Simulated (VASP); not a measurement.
# SrO: NMR shieldings, part 2 of 3

Aim: NMR shielding tensors and field gradients of SrO. The cell is of the rock-salt type, one of the forms listed for this formula. The start is a cell from a database of measured crystal structures.

VASP 6.6.1, plane waves and PAW; the level of theory is named at each step.

So far. Step 2 (Ground state): The cell has a gap of 3.26 eV on this mesh and a pressure of +3.9 GPa, which holds the misfit of the given cell and coordinates with this functional, and any error of cutoff, mesh and data sets. Spin-orbit coupling is left out, which can shift or reorder these edges.

The database entry behind the starting cell differs from later determinations by our own check (about 0.5 % short), so it need not match the best structure at ambient conditions.

### Step 3. Shielding tensors

This step: chemical shifts by linear response (GIPAW), PBE; plane waves and PAW (Sr_sv, O) (VASP 6.6.1).

LCHIMAG computes the induced currents by linear response. It needs tightly converged orbitals and a cutoff well above the default; LEFG adds the field gradients at no cost.

Input file INCAR:

```
SYSTEM = SrO
PREC = Accurate
ENCUT = 560
EDIFF = 1E-09
NELM = 100
ISMEAR = 0
SIGMA = 0.01
LREAL = .FALSE.
ALGO = Normal
GGA = PE
NBANDS = 14
LWAVE = .FALSE.
LCHARG = .FALSE.
KPAR = 2
LCHIMAG = .TRUE.
LEFG = .TRUE.
DQ = 0.001
ICHIBARE = 1
LNMR_SYM_RED = .TRUE.
```

Input file POSCAR:

```
SrO
1.0
    0.0000000000      2.5663000000      2.5663000000
    2.5663000000      0.0000000000      2.5663000000
    2.5663000000      2.5663000000      0.0000000000
Sr O
1 1
Direct
    0.5000000000      0.5000000000      0.5000000000
    0.0000000000      0.0000000000      0.0000000000
```

Input file KPOINTS:

```
Automatic mesh
0
Gamma
8 8 8
0 0 0
```

The projector-augmented-wave data sets are Sr_sv and O (PBE family, release 64).

On the command line:

```bash
$ mpirun -np 2 vasp_std
```

Log:

```text
[... set-up lines as in an earlier step ...]
 entering main loop
       N       E                     dE             d eps       ncg     rms          rms(c)
DAV:   1     0.682160605679E+02    0.68216E+02   -0.82862E+03   812   0.114E+03
DAV:   2    -0.104323134489E+02   -0.78648E+02   -0.72033E+02  1112   0.231E+02
DAV:   3    -0.141932783853E+02   -0.37610E+01   -0.37419E+01  1200   0.446E+01
DAV:   4    -0.142405667057E+02   -0.47288E-01   -0.47276E-01   980   0.418E+00
DAV:   5    -0.142412125124E+02   -0.64581E-03   -0.64579E-03  1070   0.336E-01    0.166E+01
DAV:   6    -0.121752669062E+02    0.20659E+01   -0.72348E+00   836   0.209E+01    0.198E+01
DAV:   7    -0.120459125758E+02    0.12935E+00   -0.35692E-01   968   0.528E+00    0.114E+01
DAV:   8    -0.120350641375E+02    0.10848E-01   -0.12106E-01   938   0.362E+00    0.649E-01
DAV:   9    -0.120369040499E+02   -0.18399E-02   -0.63888E-03  1200   0.541E-01    0.239E-01
DAV:  10    -0.120373540569E+02   -0.45001E-03   -0.45916E-04   854   0.218E-01    0.114E-01
DAV:  11    -0.120375117225E+02   -0.15767E-03   -0.16421E-04   854   0.996E-02    0.379E-02
DAV:  12    -0.120375276645E+02   -0.15942E-04   -0.30662E-05   872   0.433E-02    0.408E-02
DAV:  13    -0.120375284443E+02   -0.77974E-06   -0.25505E-06   896   0.140E-02    0.266E-03
DAV:  14    -0.120375282467E+02    0.19759E-06   -0.14667E-07  1064   0.299E-03    0.206E-03
DAV:  15    -0.120375282130E+02    0.33695E-07   -0.19391E-08   996   0.103E-03    0.292E-04
DAV:  16    -0.120375282059E+02    0.70588E-08   -0.11701E-09   898   0.408E-04    0.377E-04
DAV:  17    -0.120375282168E+02   -0.10911E-07   -0.29612E-10   466   0.207E-04    0.751E-05
DAV:  18    -0.120375282204E+02   -0.35984E-08   -0.11068E-10   424   0.950E-05    0.242E-05
DAV:  19    -0.120375282218E+02   -0.13997E-08   -0.49887E-11   406   0.414E-05    0.104E-05
DAV:  20    -0.120375282214E+02    0.37426E-09   -0.22946E-11   406   0.245E-05
ion   1
     0.0000000     0.0000000     0.0000000     0.0000000     0.0000000     0.0000000
     0.0000516     0.0000000     0.0000000     0.0000000     0.0000000     0.0000000
     0.0000711     0.0000000     0.0000000     0.0000000     0.0000000     0.0000000
     0.0000979     0.0000000     0.0000000     0.0000000     0.0000000     0.0000000
     0.0001348     0.0000000     0.0000000     0.0000000     0.0000000     0.0000000

     0.0000000     0.0000000     0.0000000     0.0000000     0.0000000     0.0000000
     0.0000516     0.0000000     0.0000000     0.0000000     0.0000000     0.0000000
     0.0000711     0.0000000     0.0000000     0.0000000     0.0000000     0.0000000
     0.0000979     0.0000000     0.0000000     0.0000000     0.0000000     0.0000000
     0.0001348     0.0000000     0.0000000     0.0000000     0.0000000     0.0000000

ion   2
     0.0000000     0.0000000     0.0000000    -0.0000000    -0.0000000    -0.0000000
     0.0000293     0.0000000     0.0000000    -0.0000000    -0.0000000    -0.0000000
     0.0000403     0.0000000     0.0000000    -0.0000000    -0.0000000    -0.0000000
     0.0000555     0.0000000     0.0000000    -0.0000000    -0.0000000    -0.0000000
     0.0000765     0.0000000     0.0000000    -0.0000000    -0.0000000    -0.0000000

     0.0000000     0.0000000     0.0000000    -0.0000000    -0.0000000    -0.0000000
     0.0000293     0.0000000     0.0000000    -0.0000000    -0.0000000    -0.0000000
     0.0000403     0.0000000     0.0000000    -0.0000000    -0.0000000    -0.0000000
     0.0000555     0.0000000     0.0000000    -0.0000000    -0.0000000    -0.0000000
     0.0000765     0.0000000     0.0000000    -0.0000000    -0.0000000    -0.0000000

   1 F= -.12037528E+02 E0= -.12037528E+02  d E =-.181515E-11
DAV:   1    -0.158530486644E+03   -0.15853E+03    0.00000E+00     0   0.000E+00
DAV:   2    -0.158530486644E+03    0.00000E+00    0.00000E+00     0   0.000E+00
BDIR= 1  IDIR= 2  IQ= -1
DAV:   1    -0.317042029581E+03   -0.31704E+03   -0.78347E-03   830   0.857E-01
DAV:   2    -0.317042077821E+03   -0.48240E-04   -0.48240E-04   962   0.178E-01
DAV:   3    -0.317042077922E+03   -0.10114E-06   -0.10117E-06   994   0.750E-03
DAV:   4    -0.317042077923E+03   -0.92137E-09   -0.91294E-09  1012   0.682E-04
       N       E                     dE             d eps       ncg     rms
RMM:   1    -0.528581055871E+02   -0.52858E+02   -0.63582E+01  1481   0.425E+01
RMM:   2    -0.551312676283E+02   -0.22732E+01   -0.63661E+00  1733   0.825E+00
RMM:   3    -0.552378115468E+02   -0.10654E+00   -0.21673E-01  1698   0.140E+00
RMM:   4    -0.552435565860E+02   -0.57450E-02   -0.16654E-02  1785   0.282E-01
RMM:   5    -0.552438110595E+02   -0.25447E-03   -0.70943E-04  1749   0.501E-02
RMM:   6    -0.552438312291E+02   -0.20170E-04   -0.73046E-05  1725   0.109E-02
RMM:   7    -0.552438332024E+02   -0.19733E-05   -0.57545E-06  1557   0.238E-03
RMM:   8    -0.552438334078E+02   -0.20533E-06   -0.66882E-07  1347   0.572E-04
RMM:   9    -0.552438334313E+02   -0.23575E-07   -0.74641E-08  1232   0.175E-04
RMM:  10    -0.552438334328E+02   -0.14738E-08   -0.40120E-09  1054   0.652E-05
RMM:  11    -0.552438334329E+02   -0.11954E-09   -0.21815E-10   986   0.457E-05
BDIR= 1  IDIR= 2  IQ=  0
DAV:   1    -0.317060977048E+03   -0.31706E+03   -0.91101E-12   406   0.137E-05
DAV:   2    -0.317060977048E+03    0.95952E-10   -0.43145E-12   406   0.795E-06
       N       E                     dE             d eps       ncg     rms
RMM:   1    -0.528844237216E+02   -0.52884E+02   -0.63736E+01  1482   0.425E+01
RMM:   2    -0.551660552156E+02   -0.22816E+01   -0.63919E+00  1733   0.826E+00
RMM:   3    -0.552727508959E+02   -0.10670E+00   -0.21626E-01  1669   0.140E+00
RMM:   4    -0.552784666367E+02   -0.57157E-02   -0.16548E-02  1742   0.281E-01
RMM:   5    -0.552787195866E+02   -0.25295E-03   -0.70317E-04  1687   0.501E-02
RMM:   6    -0.552787394482E+02   -0.19862E-04   -0.71521E-05  1628   0.108E-02
RMM:   7    -0.552787413834E+02   -0.19352E-05   -0.56323E-06  1477   0.235E-03
RMM:   8    -0.552787415845E+02   -0.20106E-06   -0.65319E-07  1252   0.560E-04
RMM:   9    -0.552787416075E+02   -0.23070E-07   -0.73002E-08  1115   0.172E-04
RMM:  10    -0.552787416090E+02   -0.14373E-08   -0.38834E-09   962   0.639E-05
RMM:  11    -0.552787416091E+02   -0.11630E-09   -0.21437E-10   892   0.463E-05
BDIR= 1  IDIR= 2  IQ=  1
DAV:   1    -0.317079570985E+03   -0.31708E+03   -0.78354E-03   830   0.857E-01
DAV:   2    -0.317079619283E+03   -0.48298E-04   -0.48299E-04   962   0.179E-01
DAV:   3    -0.317079619384E+03   -0.10087E-06   -0.10074E-06  1000   0.753E-03
DAV:   4    -0.317079619385E+03   -0.73442E-09   -0.83403E-09  1016   0.665E-04
[...]
DAV:   3    -0.317076485151E+03   -0.13369E-06   -0.13374E-06  1044   0.752E-03
DAV:   4    -0.317076485153E+03   -0.15872E-08   -0.15923E-08   974   0.788E-04
DAV:   5    -0.317076485153E+03   -0.10493E-09   -0.77064E-10   682   0.962E-05
       N       E                     dE             d eps       ncg     rms
RMM:   1    -0.502470964083E+02   -0.50247E+02   -0.54910E+01  1564   0.419E+01
RMM:   2    -0.523098793738E+02   -0.20628E+01   -0.77967E+00  1753   0.791E+00
RMM:   3    -0.524085816924E+02   -0.98702E-01   -0.22740E-01  1727   0.141E+00
RMM:   4    -0.524148102618E+02   -0.62286E-02   -0.21840E-02  1827   0.284E-01
RMM:   5    -0.524151510624E+02   -0.34080E-03   -0.86100E-04  1770   0.573E-02
RMM:   6    -0.524151786109E+02   -0.27549E-04   -0.11316E-04  1784   0.125E-02
RMM:   7    -0.524151810487E+02   -0.24377E-05   -0.61902E-06  1570   0.262E-03
RMM:   8    -0.524151812792E+02   -0.23056E-06   -0.79736E-07  1346   0.612E-04
RMM:   9    -0.524151813031E+02   -0.23924E-07   -0.55316E-08  1231   0.170E-04
RMM:  10    -0.524151813051E+02   -0.19619E-08   -0.42403E-09  1076   0.620E-05
RMM:  11    -0.524151813052E+02   -0.14650E-09   -0.41628E-10  1013   0.454E-05
BDIR= 3  IDIR= 1  IQ=  0
DAV:   1    -0.317060977048E+03   -0.31706E+03   -0.86553E-12   406   0.137E-05
DAV:   2    -0.317060977048E+03   -0.37460E-10   -0.45049E-12   406   0.795E-06
       N       E                     dE             d eps       ncg     rms
RMM:   1    -0.502506317215E+02   -0.50251E+02   -0.54939E+01  1564   0.419E+01
RMM:   2    -0.523198424862E+02   -0.20692E+01   -0.78276E+00  1752   0.792E+00
RMM:   3    -0.524190554479E+02   -0.99213E-01   -0.22811E-01  1691   0.141E+00
RMM:   4    -0.524253272691E+02   -0.62718E-02   -0.22041E-02  1789   0.284E-01
RMM:   5    -0.524256721048E+02   -0.34484E-03   -0.86945E-04  1713   0.573E-02
RMM:   6    -0.524257000393E+02   -0.27934E-04   -0.11486E-04  1711   0.126E-02
RMM:   7    -0.524257025187E+02   -0.24794E-05   -0.62877E-06  1493   0.263E-03
RMM:   8    -0.524257027528E+02   -0.23410E-06   -0.81039E-07  1274   0.614E-04
RMM:   9    -0.524257027772E+02   -0.24394E-07   -0.56882E-08  1155   0.172E-04
RMM:  10    -0.524257027792E+02   -0.19905E-08   -0.43244E-09  1024   0.622E-05
RMM:  11    -0.524257027793E+02   -0.14938E-09   -0.42060E-10   943   0.459E-05
BDIR= 3  IDIR= 1  IQ=  1
DAV:   1    -0.317045712600E+03   -0.31705E+03   -0.77167E-03   860   0.855E-01
DAV:   2    -0.317045764976E+03   -0.52376E-04   -0.52376E-04   926   0.175E-01
DAV:   3    -0.317045765112E+03   -0.13572E-06   -0.13573E-06  1038   0.746E-03
DAV:   4    -0.317045765113E+03   -0.11046E-08   -0.10831E-08   978   0.706E-04
DAV:   5    -0.317045765113E+03    0.24215E-10   -0.16157E-10   664   0.667E-05
       N       E                     dE             d eps       ncg     rms
RMM:   1    -0.502537235812E+02   -0.50254E+02   -0.54969E+01  1565   0.419E+01
RMM:   2    -0.523292328995E+02   -0.20755E+01   -0.78575E+00  1750   0.792E+00
RMM:   3    -0.524289550548E+02   -0.99722E-01   -0.22882E-01  1727   0.141E+00
RMM:   4    -0.524352701844E+02   -0.63151E-02   -0.22241E-02  1827   0.284E-01
RMM:   5    -0.524356190962E+02   -0.34891E-03   -0.87791E-04  1769   0.575E-02
RMM:   6    -0.524356474244E+02   -0.28328E-04   -0.11660E-04  1784   0.126E-02
RMM:   7    -0.524356499465E+02   -0.25221E-05   -0.63855E-06  1570   0.264E-03
RMM:   8    -0.524356501842E+02   -0.23766E-06   -0.82387E-07  1349   0.619E-04
RMM:   9    -0.524356502090E+02   -0.24874E-07   -0.58450E-08  1233   0.173E-04
RMM:  10    -0.524356502111E+02   -0.20232E-08   -0.44359E-09  1074   0.624E-05
RMM:  11    -0.524356502112E+02   -0.15219E-09   -0.42427E-10  1011   0.455E-05
BDIR= 3  IDIR= 2  IQ= -1
DAV:   1    -0.317042029581E+03   -0.31704E+03   -0.78347E-03   830   0.857E-01
DAV:   2    -0.317042077821E+03   -0.48240E-04   -0.48240E-04   962   0.178E-01
DAV:   3    -0.317042077922E+03   -0.10118E-06   -0.10116E-06   994   0.750E-03
DAV:   4    -0.317042077923E+03   -0.95974E-09   -0.91299E-09  1012   0.682E-04
       N       E                     dE             d eps       ncg     rms
RMM:   1    -0.562447062086E+02   -0.56245E+02   -0.76171E+01  1533   0.430E+01
RMM:   2    -0.594450107944E+02   -0.32003E+01   -0.10697E+01  1725   0.919E+00
RMM:   3    -0.595911980963E+02   -0.14619E+00   -0.27248E-01  1702   0.166E+00
RMM:   4    -0.596002123908E+02   -0.90143E-02   -0.31657E-02  1780   0.364E-01
RMM:   5    -0.596006908355E+02   -0.47844E-03   -0.88140E-04  1742   0.690E-02
RMM:   6    -0.596007195460E+02   -0.28710E-04   -0.11393E-04  1721   0.156E-02
RMM:   7    -0.596007218706E+02   -0.23246E-05   -0.42227E-06  1547   0.301E-03
RMM:   8    -0.596007220377E+02   -0.16712E-06   -0.64206E-07  1328   0.731E-04
RMM:   9    -0.596007220535E+02   -0.15824E-07   -0.25309E-08  1198   0.160E-04
RMM:  10    -0.596007220548E+02   -0.12427E-08   -0.33343E-09  1028   0.607E-05
RMM:  11    -0.596007220549E+02   -0.10277E-09   -0.18527E-10   947   0.448E-05
BDIR= 3  IDIR= 2  IQ=  0
DAV:   1    -0.317060977048E+03   -0.31706E+03   -0.87148E-12   406   0.137E-05
DAV:   2    -0.317060977048E+03   -0.50989E-10   -0.38293E-12   406   0.795E-06
       N       E                     dE             d eps       ncg     rms
RMM:   1    -0.562250246897E+02   -0.56225E+02   -0.76036E+01  1529   0.430E+01
RMM:   2    -0.594081003576E+02   -0.31831E+01   -0.10625E+01  1730   0.918E+00
RMM:   3    -0.595528212490E+02   -0.14472E+00   -0.27110E-01  1674   0.166E+00
RMM:   4    -0.595617531032E+02   -0.89319E-02   -0.31329E-02  1752   0.364E-01
RMM:   5    -0.595622248013E+02   -0.47170E-03   -0.86990E-04  1692   0.687E-02
RMM:   6    -0.595622529979E+02   -0.28197E-04   -0.11185E-04  1672   0.155E-02
RMM:   7    -0.595622552729E+02   -0.22749E-05   -0.41640E-06  1483   0.299E-03
RMM:   8    -0.595622554374E+02   -0.16452E-06   -0.63123E-07  1261   0.724E-04
RMM:   9    -0.595622554530E+02   -0.15574E-07   -0.24576E-08  1134   0.159E-04
RMM:  10    -0.595622554542E+02   -0.12205E-08   -0.32554E-09   977   0.603E-05
RMM:  11    -0.595622554543E+02   -0.10041E-09   -0.18085E-10   882   0.447E-05
BDIR= 3  IDIR= 2  IQ=  1
DAV:   1    -0.317079570985E+03   -0.31708E+03   -0.78354E-03   830   0.857E-01
DAV:   2    -0.317079619283E+03   -0.48298E-04   -0.48299E-04   962   0.179E-01
DAV:   3    -0.317079619384E+03   -0.10071E-06   -0.10074E-06  1000   0.753E-03
DAV:   4    -0.317079619385E+03   -0.89108E-09   -0.83404E-09  1016   0.665E-04
       N       E                     dE             d eps       ncg     rms
RMM:   1    -0.562048172828E+02   -0.56205E+02   -0.75900E+01  1528   0.430E+01
RMM:   2    -0.593706021427E+02   -0.31658E+01   -0.10553E+01  1731   0.917E+00
RMM:   3    -0.595138714162E+02   -0.14327E+00   -0.26971E-01  1702   0.165E+00
RMM:   4    -0.595227198458E+02   -0.88484E-02   -0.30995E-02  1781   0.363E-01
RMM:   5    -0.595231826787E+02   -0.46283E-03   -0.84227E-04  1741   0.684E-02
RMM:   6    -0.595232118733E+02   -0.29195E-04   -0.11096E-04  1726   0.157E-02
RMM:   7    -0.595232141494E+02   -0.22761E-05   -0.40810E-06  1544   0.299E-03
RMM:   8    -0.595232143122E+02   -0.16282E-06   -0.62483E-07  1323   0.730E-04
RMM:   9    -0.595232143276E+02   -0.15372E-07   -0.24326E-08  1204   0.161E-04
RMM:  10    -0.595232143288E+02   -0.12048E-08   -0.32138E-09  1037   0.612E-05
RMM:  11    -0.595232143289E+02   -0.98495E-10   -0.17841E-10   946   0.447E-05
       N       E                     dE             d eps       ncg     rms
RLQ:   1    -0.577569289848E+00   -0.57757E+00   -0.11742E+00  1333   0.461E+00
RLQ:   2    -0.614296081310E+00   -0.36727E-01   -0.86065E-02  1461   0.699E-01
RLQ:   3    -0.615387738607E+00   -0.10917E-02   -0.21661E-03  1479   0.970E-02
RLQ:   4    -0.615436740234E+00   -0.49002E-04   -0.12551E-04  1456   0.212E-02
RLQ:   5    -0.615439776586E+00   -0.30364E-05   -0.68155E-06  1278   0.444E-03
RLQ:   6    -0.615439945409E+00   -0.16882E-06   -0.50617E-07  1101   0.988E-04
RLQ:   7    -0.615439955949E+00   -0.10540E-07   -0.22530E-08   921   0.219E-04
RLQ:   8    -0.615439956659E+00   -0.71064E-09   -0.17385E-09   828   0.719E-05
```

Elapsed: 3.1 min, on 2 MPI ranks of Intel Xeon Platinum 8259CL at 2.50GHz (Skylake/Cascade Lake), shared host; peak memory 0.42 GiB.

OUTCAR, selected parts (step 3):

```text
The static configuration has the point symmetry O_h .

 Found     29 irreducible k-points:

   k-points           NKPTS =     29   k-points in BZ     NKDIM =     29   number of bands    NBANDS=     14

   ENCUT  =  560.0 eV  41.16 Ry    6.42 a.u.   7.00  7.00  7.00*2*pi/ulx,y,z

   NELECT =      16.0000    total number of electrons

  Total        0.8231757      0.8231757      0.8231757      0.0000000      0.0000000     -0.0000000
  in kB       39.0167309     39.0167309     39.0167309      0.0000000      0.0000000     -0.0000000
  external PRESSURE =      39.0167309 kB  Pullay stress =       0.0000000 kB

  energy-cutoff  :      560.00
  volume of cell :       33.80
      direct lattice vectors                 reciprocal lattice vectors
     0.000000000  2.566300000  2.566300000    -0.194833028  0.194833028  0.194833028
     2.566300000  0.000000000  2.566300000     0.194833028 -0.194833028  0.194833028
     2.566300000  2.566300000  0.000000000     0.194833028  0.194833028 -0.194833028

 POSITION                                       TOTAL-FORCE (eV/Angst)
 -----------------------------------------------------------------------------------
      2.56630      2.56630      2.56630         0.000000     -0.000000      0.000000
      0.00000      0.00000      0.00000        -0.000000      0.000000     -0.000000
 -----------------------------------------------------------------------------------
    total drift:                                0.000000      0.000000      0.000000

 Electric field gradients after diagonalization (V/A^2)
 (convention: |V_zz| > |V_xx| > |V_yy|)
----------------------------------------------------------------------
 ion       V_xx      V_yy      V_zz     asymmetry (V_yy - V_xx)/ V_zz
----------------------------------------------------------------------
   1      -0.000    -0.000     0.000       0.000
   2       0.001     0.001    -0.002       0.000
----------------------------------------------------------------------

  ORBITAL MAGNETIC SUSCEPTIBILITY, excluding core contribution
 -------------------------------------------------------------
  Approximate magnetic susceptibility, pGv (10^-6 cm^3/mole)
     1        -17.713226         -0.000000          0.000000
     2          0.000000        -17.713226         -0.000000
     3          0.000000         -0.000000        -17.713226
 -------------------------------------------------------------
  Approximate magnetic susceptibility, vGv (10^-6 cm^3/mole)
     1        -14.522661         -0.000000         -0.000000
     2          0.000000        -14.522661         -0.000000
     3         -0.000000          0.000000        -14.522661

  CSA tensor (J. Mason, Solid State Nucl. Magn. Reson. 2, 285 (1993))
  for chemical shielding  (including the isotropic core contribution)

  BDIR labels direction of applied magnetic field (i.e. B0)
  For BDIR==1, B0 along x-axis, etc.
  Induced field listed along cartesian directions for each BDIR
 ------------------------------------------------------------------------------------------
                 EXCLUDING G=0 CONTRIBUTION              INCLUDING G=0 CONTRIBUTION
 ------------------------------------------------------------------------------------------
  ion  BDIR            X           Y           Z                X           Y           Z
          (   iso_shield        span        skew ) (   iso_shield        span        skew )
 ------------------------------------------------------------------------------------------
    1     1    2605.8545     -0.0000     -0.0000        2614.9866     -0.0000     -0.0000
          2       0.0000   2605.8545     -0.0000           0.0000   2614.9866     -0.0000
          3      -0.0000     -0.0000   2605.8545          -0.0000     -0.0000   2614.9866
          (    2605.8545      0.0000      0.0000 ) (    2614.9866      0.0000      0.0000 )

    2     1    -222.6512      0.0000      0.0000        -213.5191      0.0000      0.0000
          2       0.0000   -222.6512      0.0000           0.0000   -213.5191      0.0000
          3       0.0000      0.0000   -222.6512           0.0000      0.0000   -213.5191
          (    -222.6512      0.0000      0.0000 ) (    -213.5191      0.0000      0.0000 )
 ------------------------------------------------------------------------------------------

[... 4 parts as in an earlier step ...]

[... 2 further parts left out ...]
```

Numbers from this step:

```
Fermi energy      : 1.730 eV
pressure          : 3.902 GPa
gap on the k-mesh : 3.262 eV
```

Valence and core; the G = 0 term is that of a spherical sample. NMR shielding, by row:

```
atom  isotropic shielding (ppm)  span (ppm)  skew  isotropic shielding without the G = 0 term (ppm)
 Sr1                       2615           0     -                                              2606
  O2                     -213.5           0     -                                            -222.7
```

Electric field gradients, by row:

```csv
atom,Vxx (V/Å²),Vyy (V/Å²),Vzz (V/Å²),asymmetry
Sr1,0,0,0,-
O2,0.001,0.001,-0.002,-
```

(Part 2 of 3 ends here.)

[Lines on the potential files, build, host, timing and source positions are cut from VASP's logs without a mark.]

[Logs are printed without paths, hosts, clocks, repeated set-up lines and the standing remarks that a program may print on its own settings, such as how far it seeks lower states.]

[Hosts, paths, dates, database ids (printed as entryN), source tags and the programs' standing remarks are cut or masked in the printed files.]
